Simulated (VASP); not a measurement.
## Cd (Cadmium): energy above the lowest point against volume scale, fitted and tested on a withheld row

System: Cd (Cadmium), 2 Cd in the cell, space group P6_3/mmc. From the study “Cd (Cadmium) with LDA: from relaxation to properties”.

Method: LDA; plane waves and PAW (Cd) (VASP 6.6.1). Settings shared by all rows: PAW datasets (Cd), PAW release LDA 64, 10×10×5 k-mesh, ENCUT 400 eV, ISMEAR 1, SIGMA 0.2 eV. Spin-orbit coupling is left out; it would split some degenerate bands. The k-sampling is coarse for a metal, so the Fermi level, pressures and the shape of the cell carry errors. Modes at Γ alone can't show that the crystal is stable at other wave vectors. All values are for a static lattice at zero temperature.

Computed values, one withheld:

```
volume scale  energy above the lowest point (meV/atom)
        0.94                                     28.16
        0.96                                     14.07
        0.98                                         ?
           1                                      0.58
        1.02                                      0.00
        1.04                                      2.87
        1.06                                      8.89
```

Choose a law, fit it, and give the withheld energy above the lowest point (volume scale = 0.98).

**Law.** Energy against volume follows the Birch–Murnaghan form, which is a polynomial in the Eulerian strain: third order, a cubic in t = (V/1)^(−2/3) − 1. In symbols, E = c0 + c1 t + c2 t² + c3 t³, with energy above the lowest point in meV/atom.

**Fit.** Least squares on 6 rows gives c0 = 0.56506, c1 = 185.034, c2 = 10858.1 and c3 = 7217.12.

| volume scale | t | computed | fit | computed − fit |
| --- | --- | --- | --- | --- |
| 0.94 | 0.042113 | 28.16 | 28.153 | 0.007 |
| 0.96 | 0.027588 | 14.07 | 14.086 | -0.016 |
| 1 | 0 | 0.58 | 0.565 | 0.015 |
| 1.02 | -0.013115 | 0.00 | -0.010 | 0.010 |
| 1.04 | -0.025808 | 2.87 | 2.898 | -0.028 |
| 1.06 | -0.038101 | 8.89 | 8.879 | 0.011 |

The slope vanishes at t = -0.008594, so the minimum lies at V = 1 × (1 + t)^(−3/2) = 1.013.

Shape and fractional positions are held, so this modulus can lie above that of a cell free to relax.

**Prediction.** At volume scale = 0.98, t = 0.01356, so the law predicts 5.088 meV/atom. The computed value is 5.10 meV/atom, 0.012 above the prediction. The row lies between fitted rows, so this is an interpolation. The miss is smaller than the rms residual of the fit, 0.016.

Measured cost of this study's runs, whether or not they are used above (VASP, SCF, LDA, Cd, 2 atoms, k-mesh 10×10×5, cutoff 400 eV): 6 runs, 8.2 to 9.2 s each, on 2 MPI ranks of AMD EPYC 7R43 (Zen 3), shared host.

[Lines on the potential files, build, host, timing and source positions are cut from VASP's logs without a mark.]

[Logs are printed without paths, hosts, clocks, repeated set-up lines and the standing remarks that a program may print on its own settings, such as how far it seeks lower states.]

[Hosts, paths, dates, database ids (printed as entryN), source tags and the programs' standing remarks are cut or masked in the printed files.]

[A measured line is paired with the nearest computed mode of its activity, which favours agreement.]

[In band tables of VASP the shares of atoms and orbitals are scaled to a sum of 1 inside the atoms' spheres.]
